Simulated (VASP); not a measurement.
## VASP 6.6.1 run: CsGeBr3

INCAR

```
LWAVE = .FALSE.
IBRION = -1
SIGMA = 0.4
ENCUT = 520
LREAL = .FALSE.
LCHARG = .FALSE.
ISMEAR = 1
NBANDS = 30
NELM = 69
GGA = PE
LASPH = .TRUE.
PREC = Accurate
ISIF = 2
EDIFF = 1E-7
NSW = 0
```

KPOINTS

```
KPOINTS created by Atomic Simulation Environment
0
Gamma
4 4 4
0 0 0
```

POSCAR

```
Cs Ge Br
 1.0000000000000000
     4.1312781524915465    2.3851945534215475    3.2489305491122358
    -4.1312781524915465    2.3851945534215475    3.2489305491122358
     0.0000000000000000   -4.7703891068930950    3.2489305490755283
 Cs  Ge  Br
   1   1   3
Cartesian
 -0.0000000000000000 -0.0000000000000342  0.0066618673420391
  0.0000000000000001 -0.0000000000239656  4.6716371860576702
 -1.8805648542419096 -1.0857446248424163  3.3724435557283274
 -0.0000000000000000  2.1714892496329306  3.3724435557450363
  1.8805648542419096 -1.0857446248424163  3.3724435557283274
```

The recommended PBE PAW datasets give the neutral cell 44 valence electrons.

Command

```
mpirun -np 1 vasp_std
```

Task: How does this run end, and what does it give?

Result: It converged. Results: gap between bands v and c on the k mesh 1.64 eV; least direct gap on the k mesh 1.64 eV; pressure 0.5 GPa; largest force 0.26 eV/Å. Band v is the last that the valence electrons fill when counted band by band, and c is the next.

OSZICAR

```
N       E                     dE             d eps       ncg     rms          rms(c)
DAV:   1     0.375894786732E+03    0.37589E+03   -0.19142E+04   968   0.183E+03
DAV:   2     0.372969477766E+02   -0.33860E+03   -0.32438E+03   902   0.483E+02
DAV:   3    -0.141676207522E+02   -0.51465E+02   -0.51082E+02   920   0.133E+02
DAV:   4    -0.162659204067E+02   -0.20983E+01   -0.20915E+01   980   0.339E+01
DAV:   5    -0.163139477673E+02   -0.48027E-01   -0.48006E-01   998   0.464E+00    0.535E+00
DAV:   6    -0.159508506273E+02    0.36310E+00   -0.61336E-01  1212   0.468E+00    0.328E+00
DAV:   7    -0.159271102665E+02    0.23740E-01   -0.26818E-01   960   0.224E+00    0.112E+00
DAV:   8    -0.159320886156E+02   -0.49783E-02   -0.30277E-02  1000   0.136E+00    0.178E-01
DAV:   9    -0.159328646832E+02   -0.77607E-03   -0.36628E-03  1036   0.511E-01    0.785E-02
DAV:  10    -0.159331583561E+02   -0.29367E-03   -0.50198E-04   948   0.129E-01    0.402E-02
DAV:  11    -0.159332366737E+02   -0.78318E-04   -0.13811E-04   966   0.819E-02    0.120E-02
DAV:  12    -0.159332386994E+02   -0.20257E-05   -0.14747E-05  1028   0.208E-02    0.568E-03
DAV:  13    -0.159332393936E+02   -0.69420E-06   -0.19591E-06   914   0.905E-03    0.176E-03
DAV:  14    -0.159332394314E+02   -0.37857E-07   -0.12147E-07   866   0.218E-03
   1 F= -.15933239E+02 E0= -.15934550E+02  d E =0.393198E-02
```

One setting is odd (smearing far too wide), but here it hardly changes the result.

On sound settings PBE gives a gap of 1.64 eV on its mesh and a pressure of 0.5 GPa for the intended cell. This run's energy (σ→0) differs from it by 0 meV an atom.

Cost: the VASP run behind this (5 atoms in its input) took 64 s of wall time on one MPI rank of Intel Xeon Platinum 8488C. The host was shared with other jobs, which can slow a run.
